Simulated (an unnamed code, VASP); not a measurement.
**SnS: VASP beside the unnamed code**

One calculation is typed for both programs; each brings its own data sets and cutoff. How far apart do they land? The cell comes out of the VASP series on this material, whose earlier steps may have relaxed, scaled or displaced it; both programs get it as it stands.

Method: plane waves, with VASP 6.6.1 beside it; relaxation of cell and atoms at LDA and relaxation of cell and atoms at PBEsol with D3(BJ), in the unnamed code.

**1. Set-up**

Symmetry: Cmcm, No. 63, orthorhombic system. The conventional cell has a = 4.004 Å, b = 11.161 Å, c = 4.004 Å, α = 90.00°, β = 90.00°, γ = 90.00°. Nearest to Sn lie 5 S at 2.58 to 2.84 Å. Nearest to S lie 5 Sn at 2.58 to 2.84 Å. Farther neighbours and most contacts between anions are not listed.

Coordinates:

```cif
data_structure
_symmetry_space_group_name_H-M 'Cmcm'
_symmetry_Int_Tables_number 63
_cell_length_a 4.0040
_cell_length_b 11.1613
_cell_length_c 4.0040
_cell_angle_alpha 90.000
_cell_angle_beta 90.000
_cell_angle_gamma 90.000
_cell_volume 178.94
loop_
_atom_site_label
_atom_site_type_symbol
_atom_site_symmetry_multiplicity
_atom_site_Wyckoff_symbol
_atom_site_fract_x
_atom_site_fract_y
_atom_site_fract_z
_atom_site_occupancy
Sn1 Sn 4 c 0.00000 0.87767 0.75000 1
S1 S 4 c 0.00000 0.64694 0.75000 1
```

**2. The unnamed code: relaxation of cell and atoms, LDA**

The unnamed code runs on its default PAW (the set named soft_2) files.

The relaxed volume is the usual yardstick between codes: its relative difference is about their pressure difference at one cell divided by the bulk modulus.

Input file input.yaml:

```yaml
crystal:
  lattice:
    - [2.0019773875, -5.5806370651, 0.0]
    - [2.0019773875, 5.5806370651, 0.0]
    - [0.0, 0.0, 4.0040399602]
  atoms:
    - { symbol: Sn, position: [0.1223292961, 0.8776707039, 0.75] }
    - { symbol: Sn, position: [0.8776707039, 0.1223292961, 0.25] }
    - { symbol: S, position: [0.3530556725, 0.6469443275, 0.75] }
    - { symbol: S, position: [0.6469443275, 0.3530556725, 0.25] }
hamiltonian:
  xc: lda
  pseudopotentials: { kind: paw }
kpoints:
  mp_grid: { grid: [6, 6, 6] }
scf:
  occupations: { method: gaussian, width: 0.03 }
relax:
  f_tol: 0.01
  max_steps: 60
  cell: { stress_tol: 0.05 }
output:
  forces: true
  stress: true
```

Run with:

```
dft run input.yaml --threads 4 --pin off --max-ram 9216MiB --backend cpu --events-out ev --progress --plain --runs-dir out
```

Numbers of over 12 decimals in the logs are rounded to 6 here.

Output:

```text
Engine: dft, aarch64-unknown-linux-gnu
Pseudopotentials: kind: paw
Pseudopotential: Sn, paw, valence charge 14, recommended cutoff 420 eV (normal), Sn.paw
Pseudopotential: S, paw, valence charge 6, recommended cutoff 420 eV (normal), S.paw
Functional definition: SPW92
  exchange = slater_x
  correlation = pw_c
Crystal: 4 atoms, lattice volume = 89.469 Å³
Basis set: ecut = 420 eV, 1745 PW (Γ)
Bands: 24, of which v1, the nominal top of the filled ones, is band 20 counted from 1 (19 counted from 0)
Symmetry: 8 space group operations
Space group: Cmcm (ITA 63), of the structure as read, at distance tolerance 4.5e-5 Å
k-points: 52 of 216
Non-local potential: Sn, projectors of the file, l = 0: 2, l = 1: 2, l = 2: 2, l = 3: 2
Non-local potential: S, projectors of the file, l = 0: 2, l = 1: 2, l = 2: 2
PAW form: soft (Blöchl's): semilocal exchange-correlation on the pseudo side does not see the compensation charge
PAW frozen core: Sn, regenerated for the run's functional, and the local potential with it (the file was generated under x = pbe(κ = 0.804, μ = 0.219515), c = pbe(β = 0.066725))
PAW frozen core: S, regenerated for the run's functional, and the local potential with it (the file was generated under x = pbe(κ = 0.804, μ = 0.219515), c = pbe(β = 0.066725))
PAW one-centre angular grid: Sn, 590 points (default); XC on 64 Gauss nodes
PAW one-centre angular grid: S, 110 points (default); XC on 64 Gauss nodes
Initial density: superposition of atomic densities (neutral atoms: chi_scale 0, normalization atom), corrected by the library's trained network
Initial wavefunctions: pseudopotential atomic-orbital guess
Functional: x = slater, c = lda
SCF iter   1: F=—  HF=-13500.035623 eV  |F-HF|=—  |Δ(HF+E_count)|=         —  Δρ=6.63e-3  dr2=4.03e-2  ethr=1.77e-3  ⟨swp⟩=6.6  Hψ=6194  notcnv=0
preconditioner: auto → Resta (q_TF=auto, 2.386 Å⁻¹)  ε∞=3.3  [insulator: Δε(μ)=0.080 eV  Ē_g=16.220 eV  σ=0.030 eV  W_gap=0.94  n_scr=26 (ndim 8)  ℏωp=24.8 eV  f_vac=0.000  D(μ)=0.08/eV (n_scr^D=0)  ε∞_Penn≈3.3]
SCF iter   2: F=—  HF=-13500.020241 eV  |F-HF|=—  |Δ(HF+E_count)|=   1.54e-2  Δρ=3.12e-3  dr2=5.65e-3  ethr=1.01e-4  ⟨swp⟩=2.1  Hψ=1933  notcnv=0
SCF iter   3: F=—  HF=-13500.018058 eV  |F-HF|=—  |Δ(HF+E_count)|=   2.18e-3  Δρ=6.23e-4  dr2=3.62e-4  ethr=1.41e-5  ⟨swp⟩=2.0  Hψ=2485  notcnv=0
SCF iter   4: F=—  HF=-13500.017940 eV  |F-HF|=—  |Δ(HF+E_count)|=   1.18e-4  Δρ=2.16e-4  dr2=2.95e-5  ethr=9.04e-7  ⟨swp⟩=3.0  Hψ=2221  notcnv=0
SCF iter   5: F=—  HF=-13500.017935 eV  |F-HF|=—  |Δ(HF+E_count)|=   4.96e-6  Δρ=2.60e-5  dr2=5.66e-7  ethr=7.36e-8  ⟨swp⟩=2.5  Hψ=1734  notcnv=0
SCF iter   6: F=-13500.017935 eV  HF=-13500.017935 eV  |F-HF|=5.59e-8  |Δ(HF+E_count)|=   2.06e-9  Δρ=9.22e-6  dr2=5.44e-8  ethr=2.50e-10  ⟨swp⟩=5.1  Hψ=4953  notcnv=0
SCF 1 converged in 6 iterations: F = -13500.017935 eV  dr2 = 5.44e-8
  greatest PAW one-centre occupation: 0.993 electrons in one spin orbital (limit 2), on the Sn atom at site 1 (counted from 0), in its partial waves of l = 2
relax step   1: F+E_penalty+E_count = -13500.01793471 eV  Δ(F+E_penalty+E_count) = +0.000e0 eV  max|allowed force component| = 1.353e-2 eV/Å  Δτ_max = 0.0000 Å  P = -0.007 GPa  Ω = 89.469 Å³  (6 SCF iters, dr2 threshold 1.00e-7 eV, accepted)
[...]
relax step   2: F+E_penalty+E_count = -13500.01761742 eV  Δ(F+E_penalty+E_count) = +3.173e-4 eV  max|allowed force component| = 3.355e-2 eV/Å  Δτ_max = 0.0110 Å  P = +0.005 GPa  Ω = 89.737 Å³  energy of the carried Pulay correction = -5.909e-5 eV  (5 SCF iters, dr2 threshold 1.14e-8 eV, rejected (line search))
[...]
relax step   3: F+E_penalty+E_count = -13500.01797993 eV  Δ(F+E_penalty+E_count) = -4.522e-5 eV  max|allowed force component| = 1.631e-3 eV/Å  Δτ_max = 0.0032 Å  P = -0.005 GPa  Ω = 89.557 Å³  energy of the carried Pulay correction = -1.939e-5 eV  (7 SCF iters, accepted)
[...]
relax step   4: F+E_penalty+E_count = -13500.01800072 eV  Δ(F+E_penalty+E_count) = -2.079e-5 eV  max|allowed force component| = 1.650e-3 eV/Å  Δτ_max = 0.0000 Å  P = -0.005 GPa  Ω = 89.557 Å³  stress off target by 1.50e-2 GPa  SCF on the basis re-selected at this cell (its energy is not comparable with the rows above)  (5 SCF iters)
basis re-selected at this cell: Δ(F+E_penalty+E_count) = -2.079e-5 eV, ΔP = +0.000 GPa vs the last step (what re-selecting the basis moved, of the pressure what is left beyond the Pulay correction that the steps carried, after the strain that the cell walked since its last selection, with what the two solves' SCF thresholds leave and, on support functions, any second-order correction that the steps lacked; it is no m [...]
SCF converged after 5 iterations
Free energy (F): -13500.018001 eV
Harris-Foulkes:  -13500.018001 eV  (|F-HF|=1.46e-11)
Internal energy: -13500.017991 eV  (E = F + TS)
E sigma→0 (E₀):  -13500.017996 eV
Entropy (-TS):   -0.000010 eV (-0.003 meV/atom)
Fermi energy:    9.281578 eV
--- Per-component energies (eV) ---
  E_band       = -172.512494
  E_kinetic    = 589.070418
  E_local      = -2018.214845  (includes V_loc(G=0)·N_el)
  E_nonlocal   = 2.678170
  E_hartree    = 1170.760857
  E_xc         = -953.036135
  E_vxc        = -375.353155  (∫ρ·V_xc dr)
  E_paw        = -9121.893261  (= ΣΔE_a)
  E_vpaw       = -712.214851  (= ΣTr[D̂ρ^β])
  E_aug_tail   = 0.000002  (compensation charges beyond the density's cutoff)
  E_ewald      = -3170.539388
  E_core_change = 1.156192  (= ΣΔE_core)
  E_smearing   = -0.000010  (= −TS)
  E_closure    = 0.000000  (closes the sum)
  Σ components = -13500.018001   (vs F -13500.018001, Δ=0.00e0)
--- Forces (eV/Å), atoms counted from 1 ---
  atom   1  Sn     0.00000000     0.00090446     0.00000000
  atom   2  Sn     0.00000000    -0.00090446     0.00000000
  atom   3  S      0.00000000     0.00164981     0.00000000
  atom   4  S      0.00000000    -0.00164981     0.00000000
  max |Σ_I F_I| component: 2.17e-19 eV/Å
--- Stress (GPa, compression-positive) ---
       -0.015011       0.000000       0.000000
        0.000000       0.007371       0.000000
        0.000000       0.000000      -0.006627
  P = ⅓ Tr σ = -0.0048 GPa (-0.048 kbar)
--- Relaxed structure (3 steps of the walk, 2 accepted, 1 SCFs on fresh bases) ---
  F+E_penalty+E_count = -13500.01800072 eV   max|allowed force component| = 1.650e-3 eV/Å   (the final SCF, on the basis selected at the relaxed cell)
  cell:  # Å, volume = 89.5567 Å³
    - [2.001442, -5.587255, 0.0]
    - [2.001442, 5.587255, 0.0]
    - [0.0, 0.0, 4.004300]
  atoms:
    - { symbol: Sn, position: [0.122619, 0.877381, 0.75] }
    - { symbol: Sn, position: [0.877381, 0.122619, 0.25] }
    - { symbol: S, position: [0.353023, 0.646977, 0.75] }
    - { symbol: S, position: [0.646977, 0.353023, 0.25] }
```

Wall time 5.3 s (4 threads of Arm Neoverse V2, shared host); peak memory 0.44 GiB; 20 s of CPU time.

**3. VASP: relaxation of cell and atoms, LDA**

The same cell, functional (in two slightly different forms), mesh and smearing now go to VASP, with its own data sets and cutoff.

Lines of VASP's logs that name or quote its potential files are left out.

Input file INCAR:

```
SYSTEM = SnS
PREC = Accurate
ENCUT = 450
EDIFF = 1E-06
NELM = 100
ISMEAR = 0
SIGMA = 0.03
LREAL = .FALSE.
ALGO = Normal
GGA = CA
NBANDS = 26
LORBIT = 11
LWAVE = .FALSE.
LCHARG = .FALSE.
KPAR = 4
IBRION = 2
NSW = 50
ISIF = 3
EDIFFG = -0.004
```

Input file POSCAR:

```
SnS
1.0
    2.0019773875     -5.5806370651      0.0000000000
    2.0019773875      5.5806370651      0.0000000000
    0.0000000000      0.0000000000      4.0040399602
Sn S
2 2
Direct
    0.1223292961      0.8776707039      0.7500000000
    0.8776707039      0.1223292961      0.2500000000
    0.3530556725      0.6469443275      0.7500000000
    0.6469443275      0.3530556725      0.2500000000
```

Input file KPOINTS:

```
Automatic mesh
0
Gamma
6 6 6
0 0 0
```

The projector-augmented-wave data sets are Sn_d and S (LDA family, release 64).

Run with:

```
mpirun -np 4 vasp_std
```

Output:

```text
[banner, memory and clock lines left out]
running    4 mpi-ranks, on    1 nodes
 distrk:  each k-point on    1 cores,    4 groups
 distr:  one band on    1 cores,    1 groups

 POSCAR found type information on POSCAR SnS
 POSCAR found :  2 types and       4 ions
 LDA part: xc-table for (Slater(with rela. corr.)+CA(PZ))
 , standard interpolation
 POSCAR, INCAR and KPOINTS ok, starting setup
 FFT: planning ... GRIDC
 FFT: planning ... GRID_SOFT
 FFT: planning ... GRID
 WAVECAR not read
 entering main loop
       N       E                     dE             d eps       ncg     rms          rms(c)
DAV:   1     0.351116442743E+03    0.35112E+03   -0.18487E+04  2750   0.194E+03
DAV:   2     0.283714002053E+02   -0.32275E+03   -0.31612E+03  2760   0.473E+02
DAV:   3    -0.187251006102E+02   -0.47097E+02   -0.46278E+02  3406   0.162E+02
DAV:   4    -0.207663012090E+02   -0.20412E+01   -0.20338E+01  3146   0.356E+01
DAV:   5    -0.208263493302E+02   -0.60048E-01   -0.59998E-01  3654   0.644E+00    0.843E+00
DAV:   6    -0.202349680824E+02    0.59138E+00   -0.15198E+00  3602   0.760E+00    0.565E+00
DAV:   7    -0.202177645517E+02    0.17204E-01   -0.32030E-01  3506   0.268E+00    0.242E+00
DAV:   8    -0.202114405443E+02    0.63240E-02   -0.39449E-02  3542   0.143E+00    0.228E-01
DAV:   9    -0.202107490322E+02    0.69151E-03   -0.57345E-03  3478   0.534E-01    0.866E-02
DAV:  10    -0.202107525421E+02   -0.35099E-05   -0.45014E-04  3036   0.129E-01    0.526E-02
DAV:  11    -0.202107535793E+02   -0.10373E-05   -0.71064E-05  4142   0.565E-02    0.188E-02
DAV:  12    -0.202107528601E+02    0.71921E-06   -0.69435E-06  2692   0.153E-02
   1 F= -.20210753E+02 E0= -.20210746E+02  d E =-.202108E+02
[... from here on, the cycles between the ionic steps are left out ...]
   2 F= -.20210753E+02 E0= -.20210747E+02  d E =-.525592E-06
   3 F= -.20210760E+02 E0= -.20210754E+02  d E =-.757043E-05
   4 F= -.20210760E+02 E0= -.20210754E+02  d E =-.744472E-05
   5 F= -.20210760E+02 E0= -.20210754E+02  d E =-.755531E-05
   6 F= -.20210760E+02 E0= -.20210754E+02  d E =-.754349E-05
   7 F= -.20210760E+02 E0= -.20210754E+02  d E =-.753458E-05
   8 F= -.20210764E+02 E0= -.20210757E+02  d E =-.385748E-05
 trial-energy change:   -0.000004  1 .order   -0.000004   -0.000004   -0.000003
 step:   3.2139(harm=  3.2139)  dis= 0.00090  next Energy=   -20.210768 (dE=-0.783E-05)
 bond charge predicted
       N       E                     dE             d eps       ncg     rms          rms(c)
DAV:   1    -0.202107902011E+02   -0.25917E-04   -0.52070E-03  3502   0.437E-01    0.278E-02
DAV:   2    -0.202107777214E+02    0.12480E-04   -0.13021E-04  3640   0.111E-01    0.144E-02
DAV:   3    -0.202107701870E+02    0.75344E-05   -0.22017E-05  3540   0.527E-02    0.464E-03
DAV:   4    -0.202107700116E+02    0.17540E-06   -0.32379E-06  2324   0.142E-02
   9 F= -.20210770E+02 E0= -.20210762E+02  d E =-.961690E-05
 curvature:  -1.63 expect dE=-0.882E-05 dE for cont linesearch -0.293E-06
 trial: gam= 0.89594 g(F)=  0.143E-06 g(S)=  0.527E-05 ort = 0.943E-06 (trialstep = 0.612E+00)
 search vector abs. value=  0.111E-04
 reached required accuracy - stopping structural energy minimisation
```

Parts of OUTCAR (step 3):

```text
ion  position               nearest neighbor table
   1  0.122  0.878  0.750-   3 2.58   4 2.84   4 2.84   4 2.84   4 2.84   2 3.39   2 3.39
   2  0.878  0.122  0.250-   4 2.58   3 2.84   3 2.84   3 2.84   3 2.84   1 3.39   1 3.39
   3  0.353  0.647  0.750-   1 2.58   2 2.84   2 2.84   2 2.84   2 2.84
   4  0.647  0.353  0.250-   2 2.58   1 2.84   1 2.84   1 2.84   1 2.84

  LATTYP: Found a base centered orthorhombic cell.
 ALAT       =     4.0039547750
 B/A-ratio  =     2.7875624869
 C/A-ratio  =     1.0000212753

 Subroutine GETGRP returns: Found  8 space group operations
 (whereof  4 operations were pure point group operations)

The static configuration has the point symmetry C_2h.
 The point group associated with its full space group is D_2h.

 Found     52 irreducible k-points:

   k-points           NKPTS =     52   k-points in BZ     NKDIM =     52   number of bands    NBANDS=     26

   dimension x,y,z NGX =    42 NGY =   42 NGZ =   28
   dimension x,y,z NGXF=    84 NGYF=   84 NGZF=   56

   ENCUT  =  450.0 eV  33.07 Ry    5.75 a.u.  10.25 10.25  6.93*2*pi/ulx,y,z

   NELECT =      40.0000    total number of electrons

 k-points in reciprocal lattice and weights: Automatic mesh
   0.00000000  0.00000000  0.00000000       0.005
   0.16666667 -0.00000000  0.00000000       0.019
   0.33333333  0.00000000  0.00000000       0.019
   0.50000000 -0.00000000  0.00000000       0.009
   0.16666667  0.16666667  0.00000000       0.009
   0.33333333  0.16666667  0.00000000       0.019
   0.50000000  0.16666667  0.00000000       0.019
  -0.33333333  0.16666667  0.00000000       0.019
  -0.16666667  0.16666667  0.00000000       0.009
[...]
-0.33333333  0.33333333  0.50000000       0.009
   0.50000000  0.50000000  0.50000000       0.005

 average (electrostatic) potential at core
       1 -99.6473       2 -99.6473       3 -84.9467       4 -84.9467

 E-fermi :   7.1238

 k-point     1 :       0.0000    0.0000    0.0000
  band No.  band energies     occupation
    ...
     16       2.9470      2.00000
     17       3.3699      2.00000
     18       4.2069      2.00000
     19       4.8205      2.00000
     20       6.2685      2.00000
     21      10.3553      0.00000
     22      11.0715      0.00000
     23      11.2114      0.00000
     24      11.8476      0.00000
     25      12.5070      0.00000
    ...

 k-point     2 :       0.1667   -0.0000    0.0000
  band No.  band energies     occupation
    ...
     16       3.2039      2.00000
     17       3.8718      2.00000
     18       4.9286      2.00000
     19       5.3098      2.00000
     20       6.2332      2.00000
     21       9.3900      0.00000
     22      10.7605      0.00000
     23      10.8525      0.00000
     24      11.5459      0.00000
     25      11.7946      0.00000
    ...

 k-point     3 :       0.3333    0.0000    0.0000
  band No.  band energies     occupation
    ...
     16       3.9056      2.00000
     17       4.5139      2.00000
     18       5.0964      2.00000
     19       6.0076      2.00000
     20       6.5733      2.00000
     21       8.2660      0.00000
     22       9.0237      0.00000
     23       9.6465      0.00000
     24      10.2203      0.00000
     25      10.9330      0.00000
    ...

  Total       -0.0150931     -0.0019085     -0.0143437      0.0000000      0.0000000      0.0000000
  in kB       -0.2700236     -0.0341438     -0.2566167      0.0000000      0.0000000      0.0000000
  external PRESSURE =      -0.1869281 kB  Pullay stress =       0.0000000 kB

  energy-cutoff  :      450.00
  volume of cell :       89.55
      direct lattice vectors                 reciprocal lattice vectors
     2.002185759 -5.584123308  0.000000000     0.249727078 -0.089539570 -0.000000000
     2.002185759  5.584123308 -0.000000000     0.249727078  0.089539570  0.000000000
     0.000000000 -0.000000000  4.004947705     0.000000000  0.000000000  0.249691150

 POSITION                                       TOTAL-FORCE (eV/Angst)
 -----------------------------------------------------------------------------------
      2.00219      4.21696      3.00371         0.000000     -0.001116      0.000000
      2.00219     -4.21696      1.00124         0.000000      0.001116     -0.000000
      2.00219      1.64149      3.00371         0.000000      0.000481     -0.000000
      2.00219     -1.64149      1.00124         0.000000     -0.000481      0.000000
 -----------------------------------------------------------------------------------
    total drift:                                0.000000      0.000000     -0.000000

  FREE ENERGIE OF THE ION-ELECTRON SYSTEM (eV)
  ---------------------------------------------------
  free  energy   TOTEN  =       -20.2107700116 eV

  energy  without entropy=      -20.2107542678  energy(sigma->0) =      -20.21076214

 reached required accuracy - stopping structural energy minimisation

 total charge
# of ion       s       p       d       tot
------------------------------------------
    1        1.360   0.757  10.017  12.134
    2        1.360   0.757  10.017  12.134
    3        1.356   2.329   0.000   3.685
    4        1.356   2.329   0.000   3.685
--------------------------------------------------
tot          5.432   6.173  20.035  31.639

[... 3 further parts left out ...]
```

The run keeps the 8 symmetry operations of its start, so it cannot find a distortion of lower symmetry.

**4. Differences**

Known differences besides the PAW data sets themselves: the two LDA forms differ slightly; both relaxations stop at a tolerance, which leaves soft axes loose, and VASP keeps its plane-wave basis; the cutoff is 420 eV in the unnamed code and 450 eV in VASP; the unnamed code makes its cores anew for this functional, VASP keeps those of its LDA data sets; the unnamed code adds a Pulay correction to the stress that steers its cell, VASP none. Total energies have different zeros and are not compared.

Compared:

```csv
quantity,unnamed code,VASP,difference
volume (Å³),89.56,89.55,+0.00 %
"edge a after relaxation, in the typed setting (Å)",5.935,5.932,+0.05 %
"edge c after relaxation, in the typed setting (Å)",4.004,4.005,-0.01 %
```

The walks stopped with 0.00 GPa left in the unnamed code and -0.02 GPa in VASP; each walk ends within a tolerance, so the volume difference is uncertain by about these residues over the bulk modulus, most in soft cells.

(Continued in part 2 of 2.)

[Lines on the potential files, build, host, timing and source positions are cut from VASP's logs without a mark.]

[Logs are printed without paths, hosts, clocks, repeated set-up lines and the standing remarks that a program may print on its own settings, such as how far it seeks lower states.]

[Hosts, paths, dates, database ids (printed as entryN), source tags and the programs' standing remarks are cut or masked in the printed files.]
